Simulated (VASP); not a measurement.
# ZnNi (Pm-3m) in VASP: single point with PBEsol

Aim: the single point of ZnNi with PBEsol.

Program: VASP 6.6.1. These are calculated values, not measurements. Logs are shortened: lines on timing, memory, paths and dates and some standing lists are left out, and cuts for length are marked.

## (1) The cell of the first run

The structure is cubic, space group Pm-3m (No. 221). The conventional cell has a = 2.913 Å, b = 2.913 Å, c = 2.913 Å, α = 90.00°, β = 90.00°, γ = 90.00°. Within 3.3 Å of Ni (site symmetry m-3m) lie 8 Zn at 2.52 Å and 6 Ni at 2.91 Å. Zn (site symmetry m-3m) has 8 Ni at 2.52 Å and 6 Zn at 2.91 Å within 3.3 Å.

## (2) Single point, PBEsol, non-collinear spin, typed start, spin-orbit coupling

File INCAR:

```
SYSTEM = ZnNi
  PREC = Accurate
  ENCUT = 520
  EDIFF = 1E-7
  ISMEAR = -1
  SIGMA = 0.1
  LREAL = .False.
  LASPH = .True.
  NELM = 150
  ALGO = Normal
  ISIF = 2
  LWAVE = .False.
  LCHARG = .False.
  MAGMOM = 0 0 2 0 0 0
  LORBIT = 11
  LSORBIT = .True.
  GGA_COMPAT = .False.
  LORBMOM = .True.
  LMAXMIX = 4
  GGA = PS
  NBANDS = 34
```

File KPOINTS:

```
regular mesh
0
Gamma
  11 11 11
  0 0 0
```

File POSCAR:

```
ZnNi
1.0
    2.9134421000      0.0000000000      0.0000000000
    0.0000000000      2.9134421000      0.0000000000
    0.0000000000      0.0000000000      2.9134421000
Ni Zn
1 1
Direct
    0.0000000000      0.0000000000      0.0000000000
    0.5000000000      0.5000000000      0.5000000000
```

Potentials or basis: VASP PAW PBE potentials, release 64 (Ni, Zn).

On the command line:

```bash
$ cat potpaw_PBE.64/Ni/POTCAR potpaw_PBE.64/Zn/POTCAR > POTCAR
$ mpirun -np 1 vasp_ncl > vasp.out
```

OUTCAR:

```text
SYSTEM = ZnNi
   PREC = Accurate
   ENCUT = 520
   EDIFF = 1E-7
   ISMEAR = -1
   LREAL = .False.
   LASPH = .True.
   NELM = 150
   ISIF = 2
   LORBIT = 11
   LSORBIT = .True.
   GGA = PS

 ion  position               nearest neighbor table
   1  0.000  0.000  0.000-   2 2.52   2 2.52   2 2.52   2 2.52   2 2.52   2 2.52   2 2.52   2 2.52

   2  0.500  0.500  0.500-   1 2.52   1 2.52   1 2.52   1 2.52   1 2.52   1 2.52   1 2.52   1 2.52

  LATTYP: Found a simple cubic cell.
 ALAT       =     2.9134421000

  Lattice vectors:

 A1 = (   2.9134421000,   0.0000000000,   0.0000000000)
 A2 = (   0.0000000000,   2.9134421000,   0.0000000000)
 A3 = (   0.0000000000,   0.0000000000,   2.9134421000)

Analysis of symmetry for initial positions (statically):
=====================================================================
 Subroutine PRICEL returns:
 Original cell was already a primitive cell.

 Routine SETGRP: Setting up the symmetry group for a
 simple cubic supercell.

 Subroutine GETGRP returns: Found 48 space group operations
 (whereof 48 operations were pure point group operations)
 out of a pool of 48 trial point group operations.

The static configuration has the point symmetry O_h .

Analysis of symmetry for dynamics (positions and initial velocities):
=====================================================================
 Subroutine PRICEL returns:
 Original cell was already a primitive cell.

 Routine SETGRP: Setting up the symmetry group for a
 simple cubic supercell.

 Subroutine GETGRP returns: Found 48 space group operations
 (whereof 48 operations were pure point group operations)
 out of a pool of 48 trial point group operations.

The dynamic configuration has the point symmetry O_h .

Analysis of structural, dynamic, and magnetic symmetry:
=====================================================================
 Subroutine PRICEL returns:
 Original cell was already a primitive cell.

 Routine SETGRP: Setting up the symmetry group for a
 simple cubic supercell.

 Subroutine GETGRP returns: Found  8 space group operations
 (whereof  8 operations were pure point group operations)
 out of a pool of 48 trial point group operations.

The overall configuration has the point symmetry C_4h.

 Subroutine INISYM returns: Found  8 space group operations
 (whereof  8 operations are pure point group operations),
 and found     1 'primitive' translations

----------------------------------------------------------------------------------------

                                     Primitive cell

  volume of cell :      24.7297

  direct lattice vectors                    reciprocal lattice vectors
     2.913442100  0.000000000  0.000000000     0.343236613  0.000000000  0.000000000
     0.000000000  2.913442100  0.000000000     0.000000000  0.343236613  0.000000000
     0.000000000  0.000000000  2.913442100     0.000000000  0.000000000  0.343236613

  length of vectors
     2.913442100  2.913442100  2.913442100     0.343236613  0.343236613  0.343236613

  position of ions in fractional coordinates (direct lattice)
     0.000000000  0.000000000  0.000000000
     0.500000000  0.500000000  0.500000000

  ion indices of the primitive-cell ions
   primitive index   ion index
                 1           1
                 2           2

----------------------------------------------------------------------------------------

 KPOINTS: regular mesh

Automatic generation of k-mesh.
 Grid dimensions read from file:
 generate k-points for:   11   11   11

 Generating k-lattice:

  Cartesian coordinates                     Fractional coordinates (reciprocal lattice)
     0.031203328  0.000000000  0.000000000     0.090909091  0.000000000  0.000000000
     0.000000000  0.031203328  0.000000000     0.000000000  0.090909091  0.000000000
     0.000000000  0.000000000  0.031203328     0.000000000  0.000000000  0.090909091

  Length of vectors
[... 93 lines left out ...]

 number of electron      21.9999997 magnetization       0.0000000      0.0000000     -0.0160344

 number of electron      21.9999997 magnetization      -0.0000000     -0.0000000     -0.0030360

 number of electron      21.9999997 magnetization      -0.0000000      0.0000000     -0.0008101

 Free energy of the ion-electron system (eV)
  ---------------------------------------------------
  ext. energy  EPLUGINS =         0.00000000
  ---------------------------------------------------
  free energy    TOTEN  =        -8.21935401 eV

  energy without entropy =       -8.18084355  energy(sigma->0) =       -8.20009878

 E-fermi :   5.6525     XC(G=0): -12.7482

 val. band max:        5.6469089151   @ k =   0.0909  -0.4545  -0.1818
 cond. band min:       5.7265355328   @ k =   0.0909   0.4545   0.2727
 fundamental gap:      0.0796266177
 Fermi energy:         5.6525467907

 k-point     1 :       0.0000    0.0000    0.0000
  band No.  band energies     occupation
      1      -4.2326      1.00000
      2      -4.2325      1.00000
      3      -1.8183      1.00000
      4      -1.8183      1.00000
      5      -1.8183      1.00000
      6      -1.8183      1.00000
[... 877 lines left out ...]
     33      21.7358      0.00000
     34      21.7359      0.00000

 [... further k-points ...]
[... 5 lines left out ...]
  --------------------------------------------------------------------------------------
  -------------------------------------------------------------------------------------
  Total       -1.5526019     -1.5526019     -1.5526008      0.0000001      0.0000000      0.0000000
  in kB     -100.5892397   -100.5892397   -100.5891670      0.0000072      0.0000000      0.0000000
  external PRESSURE =    -100.5892154 kB  Pullay stress =       0.0000000 kB

 VOLUME and BASIS-vectors are now :
 -----------------------------------------------------------------------------
  energy-cutoff  :      520.00
  volume of cell :       24.73
      direct lattice vectors                 reciprocal lattice vectors
     2.913442100  0.000000000  0.000000000     0.343236613  0.000000000  0.000000000
     0.000000000  2.913442100  0.000000000     0.000000000  0.343236613  0.000000000
     0.000000000  0.000000000  2.913442100     0.000000000  0.000000000  0.343236613

 POSITION                                       TOTAL-FORCE (eV/Angst)
 -----------------------------------------------------------------------------------
      0.00000      0.00000      0.00000         0.000000      0.000000      0.000000
      1.45672      1.45672      1.45672         0.000000      0.000000      0.000000
 -----------------------------------------------------------------------------------
    total drift:                                0.000000     -0.000000     -0.000000

  FREE ENERGIE OF THE ION-ELECTRON SYSTEM (eV)
  ---------------------------------------------------
  free  energy   TOTEN  =        -8.2193540067 eV

  energy  without entropy=       -8.1808435473  energy(sigma->0) =       -8.20009878

 orbital moment (x)

 # of ion     p       d       tot
 ----------------------------------------
  1         0.000   0.000   0.000
  2         0.000  -0.000  -0.000
 ----------------------------------------
            0.000  -0.000  -0.000

 orbital moment (y)

 # of ion     p       d       tot
 ----------------------------------------
  1         0.000   0.000   0.000
  2         0.000   0.000   0.000
 ----------------------------------------
            0.000   0.000   0.000

 orbital moment (z)

 # of ion     p       d       tot
 ----------------------------------------
  1         0.000  -0.000  -0.000
  2        -0.000   0.000  -0.000
 ----------------------------------------
           -0.000  -0.000  -0.000

 Spin-Orbit-Coupling matrix elements

 Ion:    1  E_soc:     -0.0178407
 l=   1
     0.0000000    -0.0002466    -0.0002466
    -0.0002466     0.0000000    -0.0002466
    -0.0002466    -0.0002466     0.0000000
 l=   2
     0.0000000    -0.0003461     0.0000000    -0.0003461    -0.0023807
    -0.0003461     0.0000000    -0.0017855    -0.0003461    -0.0005952
     0.0000000    -0.0017855     0.0000000    -0.0017855     0.0000000
    -0.0003461    -0.0003461    -0.0017855     0.0000000    -0.0005952
    -0.0023807    -0.0005952     0.0000000    -0.0005952     0.0000000
 l=   3
     0.0000000     0.0000000     0.0000000     0.0000000     0.0000000     0.0000000     0.0000000
     0.0000000     0.0000000     0.0000000     0.0000000     0.0000000     0.0000000     0.0000000
     0.0000000     0.0000000     0.0000000     0.0000000     0.0000000     0.0000000     0.0000000
     0.0000000     0.0000000     0.0000000     0.0000000     0.0000000     0.0000000     0.0000000
     0.0000000     0.0000000     0.0000000     0.0000000     0.0000000     0.0000000     0.0000000
     0.0000000     0.0000000     0.0000000     0.0000000     0.0000000     0.0000000     0.0000000
     0.0000000     0.0000000     0.0000000     0.0000000     0.0000000     0.0000000     0.0000000

 Ion:    2  E_soc:     -0.0102832
 l=   1
     0.0000000    -0.0006263    -0.0006263
    -0.0006263     0.0000000    -0.0006263
    -0.0006263    -0.0006263     0.0000000
 l=   2
     0.0000000    -0.0002347     0.0000000    -0.0002347    -0.0008529
    -0.0002347     0.0000000    -0.0006397    -0.0002347    -0.0002132
     0.0000000    -0.0006397     0.0000000    -0.0006397     0.0000000
    -0.0002347    -0.0002347    -0.0006397     0.0000000    -0.0002132
    -0.0008529    -0.0002132     0.0000000    -0.0002132     0.0000000
 l=   3
     0.0000000     0.0000000     0.0000000     0.0000000     0.0000000     0.0000000     0.0000000
     0.0000000     0.0000000     0.0000000     0.0000000     0.0000000     0.0000000     0.0000000
     0.0000000     0.0000000     0.0000000     0.0000000     0.0000000     0.0000000     0.0000000
     0.0000000     0.0000000     0.0000000     0.0000000     0.0000000     0.0000000     0.0000000
     0.0000000     0.0000000     0.0000000     0.0000000     0.0000000     0.0000000     0.0000000
     0.0000000     0.0000000     0.0000000     0.0000000     0.0000000     0.0000000     0.0000000
     0.0000000     0.0000000     0.0000000     0.0000000     0.0000000     0.0000000     0.0000000

 total charge

# of ion       s       p       d       tot
------------------------------------------
    1        0.414   0.404   8.420   9.238
    2        0.600   0.535   9.744  10.878
--------------------------------------------------
tot          1.014   0.939  18.163  20.116

 magnetization (x)

# of ion       s       p       d       tot
------------------------------------------
    1       -0.000   0.000   0.000   0.000
    2        0.000  -0.000   0.000  -0.000
--------------------------------------------------
tot         -0.000  -0.000   0.000  -0.000

 magnetization (y)

# of ion       s       p       d       tot
------------------------------------------
    1        0.000  -0.000   0.000  -0.000
    2       -0.000   0.000   0.000   0.000
--------------------------------------------------
tot          0.000   0.000   0.000   0.000

 magnetization (z)

# of ion       s       p       d       tot
------------------------------------------
    1       -0.000   0.000  -0.001  -0.001
    2        0.000   0.000   0.000   0.000
--------------------------------------------------
tot         -0.000   0.000  -0.001  -0.001
```

It took 5.5 min on 1 thread of Intel Xeon Platinum 8488C (Sapphire Rapids), shared host; peak memory 0.36 GiB.

Results:

```yaml
Free_energy: -8.2194 eV
Pressure: -10.1 GPa
Net_moment: 0.00 μB per cell
Valence_electrons_inside_the_program's_atomic_spheres: Ni 9.24; Zn 10.88
```

Moments on the atoms (μB; x, y, z):
```
Ni  0.00 0.00 0.00
Zn  0.00 0.00 0.00
```

Caveat: the starting moments collapsed, and a magnetic state may lie lower; the PAW data sets were made with another functional, which shifts forces and pressure a little.
